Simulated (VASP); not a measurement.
# A VASP study of NiPS3 (PBEsol + D3(BJ) + U): structure first, properties next, part 7 of 7

What structure and properties does PBEsol + D3(BJ) + U give NiPS3, and how near are they to the measured ones? Left out of this account: 1 further run (relaxation: it shows nothing beyond the runs told). The start is a computed cell from the Materials Project.

VASP 6.6.1; PBEsol with D3(BJ), DFT+U (Ni d 4 eV), spin-polarised from a ferromagnetic start; plane waves and PAW (Ni, P, S).

Still holding for the runs below: The magnetic state follows from one typed start and may not be the lowest.

So far, gap on the k-mesh (eV): step 2 (relaxing cell and atoms (PBEsol + D3(BJ) + U)) 0.676; step 3 (second relaxation) 0.673; step 4 (single point with fields (PBEsol + D3(BJ) + U)) 0.673; step 6 (total and projected DOS (PBEsol + D3(BJ) + U)) 0.677; step 7 (optical spectrum (PBEsol + D3(BJ) + U)) 0.668.

## (8) Vibrations at Γ (PBEsol + D3(BJ) + U)

Zone-centre modes test whether the atoms sit at a minimum within this cell. IBRION = 6 takes the force constants from differences of forces between displaced cells, so the forces must be tight.

The input, INCAR:

```
SYSTEM = NiPS3
PREC = Accurate
ENCUT = 400
EDIFF = 1E-08
NELM = 100
ISMEAR = 0
SIGMA = 0.05
LREAL = .FALSE.
ALGO = Normal
GGA = PS
IVDW = 12
NBANDS = 48
ISPIN = 2
MAGMOM = 1.386 1.386 0.011 0.011 0.117 0.117 0.118 0.118 0.117 0.117
LDAU = .TRUE.
LDAUTYPE = 2
LDAUL = 2 -1 -1
LDAUU = 4 0 0
LDAUJ = 0 0 0
LDAUPRINT = 1
LASPH = .TRUE.
LMAXMIX = 4
LORBIT = 11
LWAVE = .FALSE.
LCHARG = .FALSE.
KPAR = 8
IBRION = 6
NFREE = 2
POTIM = 0.015
ISIF = 2
NSW = 1
```

The input, POSCAR:

```
NiPS3
1.0
    2.8453685117     -4.9274063085     -0.0028775339
    2.8453685117      4.9274063085     -0.0028775339
   -1.8902062692      0.0000000000      6.0093561760
Ni P S
2 2 6
Direct
    0.3329366591      0.6670633409      0.0000000000
    0.6670633409      0.3329366591      0.0000000000
    0.0613380312      0.0613380312      0.1794464306
    0.9386619688      0.9386619688      0.8205535694
    0.0846527377      0.4343018922      0.2524713708
    0.5656981078      0.9153472623      0.7475286292
    0.2642063195      0.2642063195      0.7472822922
    0.7357936805      0.7357936805      0.2527177078
    0.4343018922      0.0846527377      0.2524713708
    0.9153472623      0.5656981078      0.7475286292
```

The input, KPOINTS:

```
Automatic mesh
0
Gamma
5 5 4
0 0 0
```

The projector-augmented-wave data sets are Ni, P and S (PBE family, release 64).

Command:

```sh
mpirun -np 8 vasp_std
```

Output:

```text
[... set-up lines as in an earlier step ...]
 entering main loop
       N       E                     dE             d eps       ncg     rms          rms(c)
DAV:   1     0.445441320818E+03    0.44544E+03   -0.23552E+04  6336   0.109E+03
DAV:   2     0.566521776244E+01   -0.43978E+03   -0.41128E+03  6736   0.279E+02
DAV:   3    -0.476313323487E+02   -0.53297E+02   -0.51208E+02  7824   0.108E+02
DAV:   4    -0.495626061908E+02   -0.19313E+01   -0.19182E+01  7800   0.221E+01
DAV:   5    -0.496242603353E+02   -0.61654E-01   -0.61624E-01  8224   0.396E+00    0.305E+01
DAV:   6    -0.499397497316E+02   -0.31549E+00   -0.29448E+01  8008   0.851E+01    0.276E+01
DAV:   7    -0.488323989269E+02    0.11074E+01   -0.10329E+01  7776   0.613E+01    0.139E+01
DAV:   8    -0.493626903754E+02   -0.53029E+00   -0.19234E+00  9008   0.101E+01    0.723E+00
DAV:   9    -0.491493815141E+02    0.21331E+00   -0.68081E-01  8200   0.173E+01    0.150E+00
DAV:  10    -0.491675329861E+02   -0.18151E-01   -0.22023E-01  9664   0.384E+00    0.801E-01
DAV:  11    -0.491707389567E+02   -0.32060E-02   -0.31889E-02  8424   0.162E+00    0.446E-01
DAV:  12    -0.491707593716E+02   -0.20415E-04   -0.38893E-03  8600   0.986E-01    0.177E-01
DAV:  13    -0.491709553310E+02   -0.19596E-03   -0.96648E-04  8976   0.189E-01    0.105E-01
DAV:  14    -0.491710423871E+02   -0.87056E-04   -0.13857E-04  8464   0.856E-02    0.643E-02
DAV:  15    -0.491710874164E+02   -0.45029E-04   -0.82092E-05  8544   0.197E-01    0.165E-02
DAV:  16    -0.491710944486E+02   -0.70322E-05   -0.42980E-05  7880   0.331E-02    0.868E-03
DAV:  17    -0.491710952248E+02   -0.77618E-06   -0.20845E-06  8544   0.863E-03    0.458E-03
DAV:  18    -0.491710956050E+02   -0.38024E-06   -0.44621E-07  9504   0.836E-03    0.247E-03
DAV:  19    -0.491710956546E+02   -0.49530E-07   -0.17777E-07  8344   0.503E-03    0.998E-04
DAV:  20    -0.491710956471E+02    0.75024E-08   -0.21551E-08  5888   0.119E-03
   1 F= -.52088505E+02 E0= -.52088505E+02  d E =-.514082E-15  mag=     4.0000
 Found    12 degrees of freedom:
 Finite differences POTIM= 0.01500 DOF=  12
 bond charge predicted
       N       E                     dE             d eps       ncg     rms          rms(c)
DAV:   1    -0.491669966600E+02    0.40990E-02   -0.10355E+00  9936   0.379E+00    0.501E-01
DAV:   2    -0.491695269460E+02   -0.25303E-02   -0.76745E-03 11384   0.503E-01    0.257E-01
DAV:   3    -0.491702570253E+02   -0.73008E-03   -0.41767E-04 14640   0.241E-01    0.957E-02
DAV:   4    -0.491702841532E+02   -0.27128E-04   -0.98525E-05 14840   0.203E-01    0.590E-02
DAV:   5    -0.491702942247E+02   -0.10071E-04   -0.42083E-05 15008   0.127E-01    0.169E-02
DAV:   6    -0.491702956383E+02   -0.14137E-05   -0.74191E-06 13040   0.224E-02    0.673E-03
DAV:   7    -0.491702955584E+02    0.79965E-07   -0.96933E-07 14712   0.149E-02    0.426E-03
DAV:   8    -0.491702955362E+02    0.22173E-07   -0.34744E-07 15088   0.694E-03    0.204E-03
DAV:   9    -0.491702955672E+02   -0.31048E-07   -0.13412E-07 14264   0.414E-03    0.844E-04
DAV:  10    -0.491702955794E+02   -0.12175E-07   -0.25025E-08  8520   0.288E-03    0.595E-04
DAV:  11    -0.491702955888E+02   -0.93369E-08   -0.99602E-09  7640   0.153E-03
   2 F= -.52087709E+02 E0= -.52087709E+02  d E =-.522695E-15  mag=     4.0000
[... from here on, the cycles between the ionic steps are left out ...]
   3 F= -.52087709E+02 E0= -.52087709E+02  d E =-.522837E-15  mag=     4.0000
   4 F= -.52087721E+02 E0= -.52087721E+02  d E =-.650930E-15  mag=     4.0000
   5 F= -.52087707E+02 E0= -.52087707E+02  d E =-.383404E-15  mag=     4.0000
   6 F= -.52087776E+02 E0= -.52087776E+02  d E =-.526504E-15  mag=     4.0000
   7 F= -.52087776E+02 E0= -.52087776E+02  d E =-.526509E-15  mag=     4.0000
   8 F= -.52086042E+02 E0= -.52086042E+02  d E =-.632485E-16  mag=     4.0000
   9 F= -.52085916E+02 E0= -.52085916E+02  d E =-.440649E-14  mag=     4.0000
  10 F= -.52085944E+02 E0= -.52085944E+02  d E =-.518327E-15  mag=     4.0000
  11 F= -.52085944E+02 E0= -.52085944E+02  d E =-.518295E-15  mag=     4.0000
  12 F= -.52086218E+02 E0= -.52086218E+02  d E =-.260988E-15  mag=     4.0000
  13 F= -.52086303E+02 E0= -.52086303E+02  d E =-.955579E-15  mag=     4.0000
  14 F= -.52087549E+02 E0= -.52087549E+02  d E =-.156180E-15  mag=     4.0000
  15 F= -.52087494E+02 E0= -.52087494E+02  d E =-.159207E-14  mag=     4.0000
  16 F= -.52086921E+02 E0= -.52086921E+02  d E =-.107071E-14  mag=     4.0000
  17 F= -.52086927E+02 E0= -.52086927E+02  d E =-.262099E-15  mag=     4.0000
  18 F= -.52087778E+02 E0= -.52087778E+02  d E =-.590311E-15  mag=     4.0000
  19 F= -.52087698E+02 E0= -.52087698E+02  d E =-.450615E-15  mag=     4.0000
  20 F= -.52086618E+02 E0= -.52086618E+02  d E =-.140610E-17  mag=     4.0000
  21 F= -.52086706E+02 E0= -.52086706E+02  d E =-.119971E-12  mag=     4.0000
  22 F= -.52087824E+02 E0= -.52087824E+02  d E =-.502029E-15  mag=     4.0000
  23 F= -.52087824E+02 E0= -.52087824E+02  d E =-.501855E-15  mag=     4.0000
  24 F= -.52087701E+02 E0= -.52087701E+02  d E =-.116464E-16  mag=     4.0000
 Finite differences progress:
  Degree of freedom:  12/ 12
  Displacement:        1/  2
  Total:              23/ 24
 bond charge predicted
       N       E                     dE             d eps       ncg     rms          rms(c)
DAV:   1    -0.491663195699E+02    0.42176E-02   -0.87587E-01  6336   0.302E+00    0.417E-01
DAV:   2    -0.491701788986E+02   -0.38593E-02   -0.43857E-02  7824   0.980E-01    0.222E-01
DAV:   3    -0.491701693903E+02    0.95084E-05   -0.88250E-04  7824   0.175E-01    0.131E-01
DAV:   4    -0.491701336740E+02    0.35716E-04   -0.65589E-05  8024   0.474E-02    0.887E-02
DAV:   5    -0.491701242704E+02    0.94036E-05   -0.11419E-04  8448   0.561E-02    0.240E-02
DAV:   6    -0.491701255416E+02   -0.12712E-05   -0.22096E-05  7624   0.259E-02    0.160E-02
DAV:   7    -0.491701258192E+02   -0.27761E-06   -0.23643E-06  8776   0.976E-03    0.112E-02
DAV:   8    -0.491701261863E+02   -0.36710E-06   -0.66535E-07  8864   0.562E-03    0.615E-03
DAV:   9    -0.491701266285E+02   -0.44214E-06   -0.63352E-07  9712   0.858E-03    0.291E-03
DAV:  10    -0.491701268440E+02   -0.21548E-06   -0.25659E-07  9216   0.544E-03    0.146E-03
DAV:  11    -0.491701269914E+02   -0.14746E-06   -0.11824E-07  7560   0.411E-03    0.954E-04
DAV:  12    -0.491701270925E+02   -0.10109E-06   -0.17088E-07  7960   0.377E-03    0.760E-04
DAV:  13    -0.491701271133E+02   -0.20782E-07   -0.39614E-08  6104   0.141E-03    0.460E-04
DAV:  14    -0.491701271201E+02   -0.68158E-08   -0.13094E-08  4368   0.134E-03
  25 F= -.52087787E+02 E0= -.52087787E+02  d E =-.169242E-13  mag=     4.0000
 Finite differences progress:
  Degree of freedom:  12/ 12
  Displacement:        2/  2
  Total:              24/ 24
```

Run time: 17 min. Hardware: 8 MPI ranks of Intel Xeon 6975P-C (Granite Rapids), shared host; peak memory 6.3 GiB; 2.3 h of CPU time.

Parts of OUTCAR (step 8):

```text
   NELECT =      66.0000    total number of electrons

 Edisp (eV)   -2.91716

atom =   1  type =  1  l = 2

 onsite density matrix

spin component  1

  0.9647  0.0215  0.0001 -0.0001  0.0001
  0.0215  0.9870  0.0001 -0.0001 -0.0000
  0.0001  0.0001  0.9591  0.0000 -0.0001
 -0.0001 -0.0001  0.0000  0.9872 -0.0216
  0.0001 -0.0000 -0.0001 -0.0216  0.9648

spin component  2

  0.7623 -0.2828 -0.0006  0.0001  0.0001
 -0.2828  0.4977 -0.0009 -0.0009  0.0007
 -0.0006 -0.0009  0.9521 -0.0008  0.0005
  0.0001 -0.0009 -0.0008  0.5041  0.2802
  0.0001  0.0007  0.0005  0.2802  0.7633

 occupancies and eigenvectors

  o =  0.3177  v =  0.0000  0.0000  0.0000  0.0000  0.0000 -0.5324 -0.8370 -0.0019 -0.1063  0.0682      0.0000  0.0000  0.0000  0.0000  0.0000  0.0000  0.0000  0.0000  0.0000  0.0000
  o =  0.3251  v =  0.0000  0.0000  0.0000  0.0000  0.0000  0.0687  0.1059 -0.0013 -0.8358  0.5343      0.0000  0.0000  0.0000  0.0000  0.0000  0.0000  0.0000  0.0000  0.0000  0.0000
  o =  0.9423  v =  0.0000  0.0000  0.0000  0.0000  0.0000  0.8071 -0.5136 -0.0023 -0.1559 -0.2459      0.0000  0.0000  0.0000  0.0000  0.0000  0.0000  0.0000  0.0000  0.0000  0.0000
  o =  0.9425  v =  0.0000  0.0000  0.0000  0.0000  0.0000 -0.2457  0.1561 -0.0069 -0.5155 -0.8059      0.0000  0.0000  0.0000  0.0000  0.0000  0.0000  0.0000  0.0000  0.0000  0.0000
  o =  0.9516  v = -0.7254  0.4412  0.0060  0.2734  0.4520  0.0000  0.0000  0.0000  0.0000  0.0000      0.0000  0.0000  0.0000  0.0000  0.0000  0.0000  0.0000  0.0000  0.0000  0.0000
  o =  0.9517  v =  0.4518 -0.2738  0.0061  0.4419  0.7250  0.0000  0.0000  0.0000  0.0000  0.0000      0.0000  0.0000  0.0000  0.0000  0.0000  0.0000  0.0000  0.0000  0.0000  0.0000
  o =  0.9521  v =  0.0000  0.0000  0.0000  0.0000  0.0000  0.0008  0.0016 -1.0000  0.0052  0.0053      0.0000  0.0000  0.0000  0.0000  0.0000  0.0000  0.0000  0.0000  0.0000  0.0000
  o =  0.9591  v = -0.0005  0.0029 -1.0000  0.0054  0.0065  0.0000  0.0000  0.0000  0.0000  0.0000      0.0000  0.0000  0.0000  0.0000  0.0000  0.0000  0.0000  0.0000  0.0000  0.0000
  o =  1.0000  v = -0.4861 -0.8011 -0.0025 -0.2980  0.1821  0.0000  0.0000  0.0000  0.0000  0.0000      0.0000  0.0000  0.0000  0.0000  0.0000  0.0000  0.0000  0.0000  0.0000  0.0000
  o =  1.0004  v =  0.1825  0.2977 -0.0004 -0.8007  0.4867  0.0000  0.0000  0.0000  0.0000  0.0000      0.0000  0.0000  0.0000  0.0000  0.0000  0.0000  0.0000  0.0000  0.0000  0.0000

atom =   2  type =  1  l = 2

 onsite density matrix

spin component  1

  0.9647  0.0215 -0.0001  0.0001 -0.0001
  0.0215  0.9870 -0.0001  0.0001  0.0000
 -0.0001 -0.0001  0.9591  0.0000 -0.0001
  0.0001  0.0001  0.0000  0.9872 -0.0216
 -0.0001  0.0000 -0.0001 -0.0216  0.9648

spin component  2

  0.7623 -0.2828  0.0006 -0.0001 -0.0001
 -0.2828  0.4977  0.0009  0.0009 -0.0007
  0.0006  0.0009  0.9521 -0.0008  0.0005
 -0.0001  0.0009 -0.0008  0.5041  0.2802
 -0.0001 -0.0007  0.0005  0.2802  0.7633

 occupancies and eigenvectors

  o =  0.3177  v =  0.0000  0.0000  0.0000  0.0000  0.0000  0.5324  0.8370 -0.0019 -0.1063  0.0682      0.0000  0.0000  0.0000  0.0000  0.0000  0.0000  0.0000  0.0000  0.0000  0.0000
  o =  0.3251  v =  0.0000  0.0000  0.0000  0.0000  0.0000 -0.0687 -0.1059 -0.0013 -0.8358  0.5343      0.0000  0.0000  0.0000  0.0000  0.0000  0.0000  0.0000  0.0000  0.0000  0.0000
  o =  0.9423  v =  0.0000  0.0000  0.0000  0.0000  0.0000  0.8071 -0.5136  0.0023  0.1559  0.2459      0.0000  0.0000  0.0000  0.0000  0.0000  0.0000  0.0000  0.0000  0.0000  0.0000
  o =  0.9425  v =  0.0000  0.0000  0.0000  0.0000  0.0000 -0.2457  0.1561  0.0069  0.5155  0.8059      0.0000  0.0000  0.0000  0.0000  0.0000  0.0000  0.0000  0.0000  0.0000  0.0000
  o =  0.9516  v =  0.7254 -0.4412  0.0060  0.2734  0.4520  0.0000  0.0000  0.0000  0.0000  0.0000      0.0000  0.0000  0.0000  0.0000  0.0000  0.0000  0.0000  0.0000  0.0000  0.0000
[...]
3.790663  0.000000  4.925597     0.004778    0.000000   -0.320367
      0.999394  1.722863  1.515697     0.168303    0.291813    0.123234
      2.801137  1.722863  4.487904     0.168303   -0.291813    0.123234
      0.091011  0.000000  4.489165    -0.341715   -0.000000    0.142347
      3.709520  0.000000  1.514436    -0.341715    0.000000    0.142347
      0.999394 -1.722863  1.515697     0.168303   -0.291813    0.123234
      2.801137 -1.722863  4.487904     0.168303    0.291813    0.123234

   7 f  =   11.287563 THz    70.921850 2PiTHz  376.512575 cm-1    46.681589 meV
             X         Y         Z           dx          dy          dz
      2.845369  1.646378 -0.002878    -0.000000    0.006038   -0.000000
      2.845369 -1.646378 -0.002878     0.000000   -0.006038   -0.000000
      0.009868  0.000000  1.078005    -0.012318    0.000000   -0.263490
      3.790663  0.000000  4.925597     0.012318    0.000000    0.263490
      0.999394  1.722863  1.515697    -0.184266   -0.315745   -0.082872
      2.801137  1.722863  4.487904     0.184266   -0.315745    0.082872
      0.091011  0.000000  4.489165    -0.381645    0.000000    0.060814
      3.709520  0.000000  1.514436     0.381645   -0.000000   -0.060814
      0.999394 -1.722863  1.515697    -0.184266    0.315745   -0.082872
      2.801137 -1.722863  4.487904     0.184266    0.315745    0.082872

   8 f  =    8.401551 THz    52.788501 2PiTHz  280.245574 cm-1    34.746007 meV
             X         Y         Z           dx          dy          dz
      2.845369  1.646378 -0.002878     0.015647   -0.000000   -0.379014
      2.845369 -1.646378 -0.002878     0.015647   -0.000000   -0.379014
      0.009868  0.000000  1.078005     0.004883   -0.000000   -0.239741
      3.790663  0.000000  4.925597     0.004883    0.000000   -0.239741
      0.999394  1.722863  1.515697    -0.101348   -0.170770    0.264061
      2.801137  1.722863  4.487904    -0.101348    0.170770    0.264061
      0.091011  0.000000  4.489165     0.176609   -0.000000    0.221561
      3.709520  0.000000  1.514436     0.176609    0.000000    0.221561
      0.999394 -1.722863  1.515697    -0.101348    0.170770    0.264061
      2.801137 -1.722863  4.487904    -0.101348   -0.170770    0.264061

   9 f  =    8.227674 THz    51.695998 2PiTHz  274.445650 cm-1    34.026909 meV
             X         Y         Z           dx          dy          dz
      2.845369  1.646378 -0.002878     0.000000    0.094950   -0.000000
      2.845369 -1.646378 -0.002878    -0.000000   -0.094950   -0.000000
      0.009868  0.000000  1.078005     0.262018   -0.000000    0.003365
      3.790663  0.000000  4.925597    -0.262018    0.000000   -0.003365
      0.999394  1.722863  1.515697    -0.266505    0.318906   -0.020298
      2.801137  1.722863  4.487904     0.266505    0.318906    0.020298
      0.091011  0.000000  4.489165    -0.274680   -0.000000   -0.024391
      3.709520  0.000000  1.514436     0.274680    0.000000    0.024391
      0.999394 -1.722863  1.515697    -0.266505   -0.318906   -0.020298
      2.801137 -1.722863  4.487904     0.266505   -0.318906    0.020298
    [... 270 further lines ...]
      3.709520  0.000000  1.514436    -0.016943   -0.000000    0.292972
      0.999394 -1.722863  1.515697    -0.017155    0.000120    0.292918
      2.801137 -1.722863  4.487904    -0.017155   -0.000120    0.292918

 ELASTIC MODULI CONTR FROM IONIC RELAXATION (kBar)
 Direction    XX          YY          ZZ          XY          YZ          ZX
 --------------------------------------------------------------------------------
 XX        -874.9909   -253.1701   -242.5880      0.0000     -0.0000    204.1343
 YY        -253.1701   -900.6850   -234.6196     -0.0000     -0.0000   -198.5352
 ZZ        -242.5880   -234.6196   -910.2674     -0.0000      0.0000     -5.5369
 XY           0.0000     -0.0000     -0.0000   -326.6519   -212.9698      0.0000
 YZ           0.0000     -0.0000     -0.0000   -212.9698   -410.0561      0.0000
 ZX         204.1343   -198.5352     -5.5369     -0.0000      0.0000   -406.2031
 --------------------------------------------------------------------------------

 magnetization (x)
# of ion       s       p       d       tot
------------------------------------------
    1        0.002   0.002   1.383   1.387
    2        0.002   0.002   1.383   1.387
    3        0.001   0.010   0.000   0.011
    4        0.001   0.010   0.000   0.011
    5        0.011   0.106   0.000   0.117
    6        0.011   0.106   0.000   0.117
    7        0.012   0.106   0.000   0.119
    8        0.012   0.106   0.000   0.119
    9        0.011   0.106   0.000   0.117
   10        0.011   0.106   0.000   0.117
--------------------------------------------------
tot          0.077   0.659   2.767   3.502

[... 8 parts as in an earlier step ...]

[... 14 further parts left out ...]
[key lines of the parts left out:]
E-fermi :   6.4640
```

The last energy, forces, stress and levels in OUTCAR belong to the last displaced cell, not to the cell of POSCAR.

This step gave:

| Property | Result |
| --- | --- |
| bands | 48 |
| irreducible k-points | 33 |
| pressure of the cell | -0.008160 GPa |
| largest force of the cell | 0.006161 eV/Å |

Transverse limit, no LO-TO splitting. The modes at Γ (shares of kinetic energy by element, %):

```csv
mode,frequency (cm⁻¹),symmetry,Ni %,P %,S %
1,-0.4,acoustic,32,17,52
2,-0.1,acoustic,32,17,52
3,-0.1,acoustic,32,17,52
4,108.6,Bg,64,0,35
5,138.6,Bg,25,10,64
6,139.7,Ag,22,11,67
7,155.5,Bu,39,51,10
8,182.7,Bg,54,8,38
9,182.8,Ag,59,7,34
10,188.5,Bu,49,19,31
11,188.6,Au,43,19,38
12,195.3,Bu,4,0,96
13,197.8,Au,13,0,87
14,232.3,Au,0,0,100
15,235.1,Bg,32,2,66
16,243.2,Ag,18,8,74
17,245.0,Bg,23,6,72
18,263.1,Bu,15,5,80
19,264.7,Ag,0,1,99
20,267.4,Au,12,6,82
21,269.7,Bg,2,14,84
22,274.4,Ag,2,14,84
23,280.2,Bu,29,11,60
24,376.5,Ag,0,14,86
25,422.7,Bu,1,21,79
26,549.6,Ag,0,59,41
27,552.1,Bg,0,60,40
28,560.5,Bu,0,59,41
29,565.1,Ag,0,85,15
30,566.4,Au,0,59,41
```

Displacements in mode 4 (108.6 cm⁻¹), the largest set to 1:
```
Ni1 -0.10  0.00 -1.00
Ni2  0.10  0.00  1.00
P3   0.00 -0.09  0.00
P4   0.00  0.09  0.00
S5   0.48 -0.39  0.13
S6   0.48  0.39  0.13
S7   0.00 -0.46  0.00
S8   0.00  0.46  0.00
S9  -0.48 -0.39 -0.13
S10 -0.48  0.39 -0.13
```

Displacements in mode 6 (139.7 cm⁻¹), the largest set to 1:
```
Ni1  0.00  0.81  0.00
Ni2  0.00 -0.81  0.00
P3  -0.81  0.00 -0.01
P4   0.81  0.00  0.01
S5  -0.89 -0.09  0.44
S6   0.89 -0.09 -0.44
S7   1.00  0.00  0.84
S8  -1.00  0.00 -0.84
S9  -0.89  0.09  0.44
S10  0.89  0.09 -0.44
```

The three acoustic modes lie within 0.4 cm⁻¹ of zero, and all others are real. By the characters of their eigenvectors the optical modes sort into (cm⁻¹) Raman active: Bg 109, Bg 139, Ag 140, Bg 183, Ag 183, Bg 235, Ag 243, Bg 245, Ag 265, Bg 270 and more; infrared active: Bu 156, Bu 188, Au 189, Bu 195, Au 198, Au 232, Bu 263, Au 267, Bu 280, Bu 423 and more. With a centre of inversion no mode is active in both.

## (9) Outcome

| Quantity | Value |
| --- | --- |
| relaxed volume | 16.85 Å³/atom |
| relaxed conventional cell a, b, c | 5.691, 9.855, 6.300 Å; angles 90.0, 107.5, 90.0° |
| space group after relaxing, within 0.02 Å | C2/m (No. 12) |
| moment of the cell (7×7×6 mesh) | 4 μB |
| largest site moment (7×7×6 mesh) | 1.39 μB on Ni1 |
| band gap | 0.545 eV, between opposite spins |
| gap among the points of the DOS mesh alone, an upper bound | 0.677 eV |
| strongest peak of ε2, mean over directions | 6.13 eV |
| highest zone-centre mode | 566 cm⁻¹ |

**Reading.** With PBEsol + D3(BJ) + U, NiPS3 relaxes to 16.85 Å³/atom in space group C2/m, has a gap of 0.545 eV between states of opposite spin and keeps moments of up to 1.39 μB (7×7×6 mesh). Band structure (PBEsol + D3(BJ) + U), spin up: The path shows an indirect gap of 1.60 eV (valence top between F and H, conduction bottom at Y). The least direct gap is 1.78 eV. Band structure (PBEsol + D3(BJ) + U), spin down: On this path the gap is indirect, 1.50 eV, with the valence top at Γ and the conduction bottom at X. The least direct gap is 1.78 eV. Vibrations at Γ (PBEsol + D3(BJ) + U): The highest mode in this list at Γ, 566.4 cm⁻¹, has its largest share on P (59 % of the kinetic energy). Semilocal functionals usually underestimate gaps. Only the typed magnetic starts were tried, so the magnetic ground state may differ and with it the other results. Only ferromagnetic starts were used, while the crystal orders antiferromagnetically, so what depends on the order belongs to another state. Modes at Γ alone can't show that the crystal is stable at other wave vectors, and the LO-TO splitting is not included. No search among competing phases was made, and a listed structure need not be the one stable at ambient conditions. All values are for a static lattice at zero temperature.

Calculation against experiment:

| quantity | measured | PBEsol with D3(BJ), DFT+U |
| --- | --- | --- |
| lattice constant a (Å) | 5.8165 | 5.691 (-2.2 %) |
| lattice constant b (Å) | 10.0737 | 9.855 (-2.2 %) |
| lattice constant c (Å) | 6.6213 | 6.300 (-4.9 %) |
| moment of Ni (spin part, within the PAW sphere) (μB) | 1.05 | 1.39 (+32.0 %) |

Measured values from arxiv:2004.05403 (2020) and arxiv:2302.07242 (2023).

**Verdict.** The lattice constant a is off by -2.2 %. The lattice constant b is off by -2.2 %. The lattice constant c is off by -4.9 %. The moment of Ni is off by +32.0 %. For lattice constants the calculation has a static lattice, without zero-point motion or thermal expansion (measured at up to 293 K).

[Lines on the potential files, build, host, timing and source positions are cut from VASP's logs without a mark.]

[Logs are printed without paths, hosts, clocks, repeated set-up lines and the standing remarks that a program may print on its own settings, such as how far it seeks lower states.]

[Hosts, paths, dates, database ids (printed as entryN), source tags and the programs' standing remarks are cut or masked in the printed files.]

[A measured line is paired with the nearest computed mode of its activity, which favours agreement.]

[In band tables of VASP the shares of atoms and orbitals are scaled to a sum of 1 inside the atoms' spheres.]
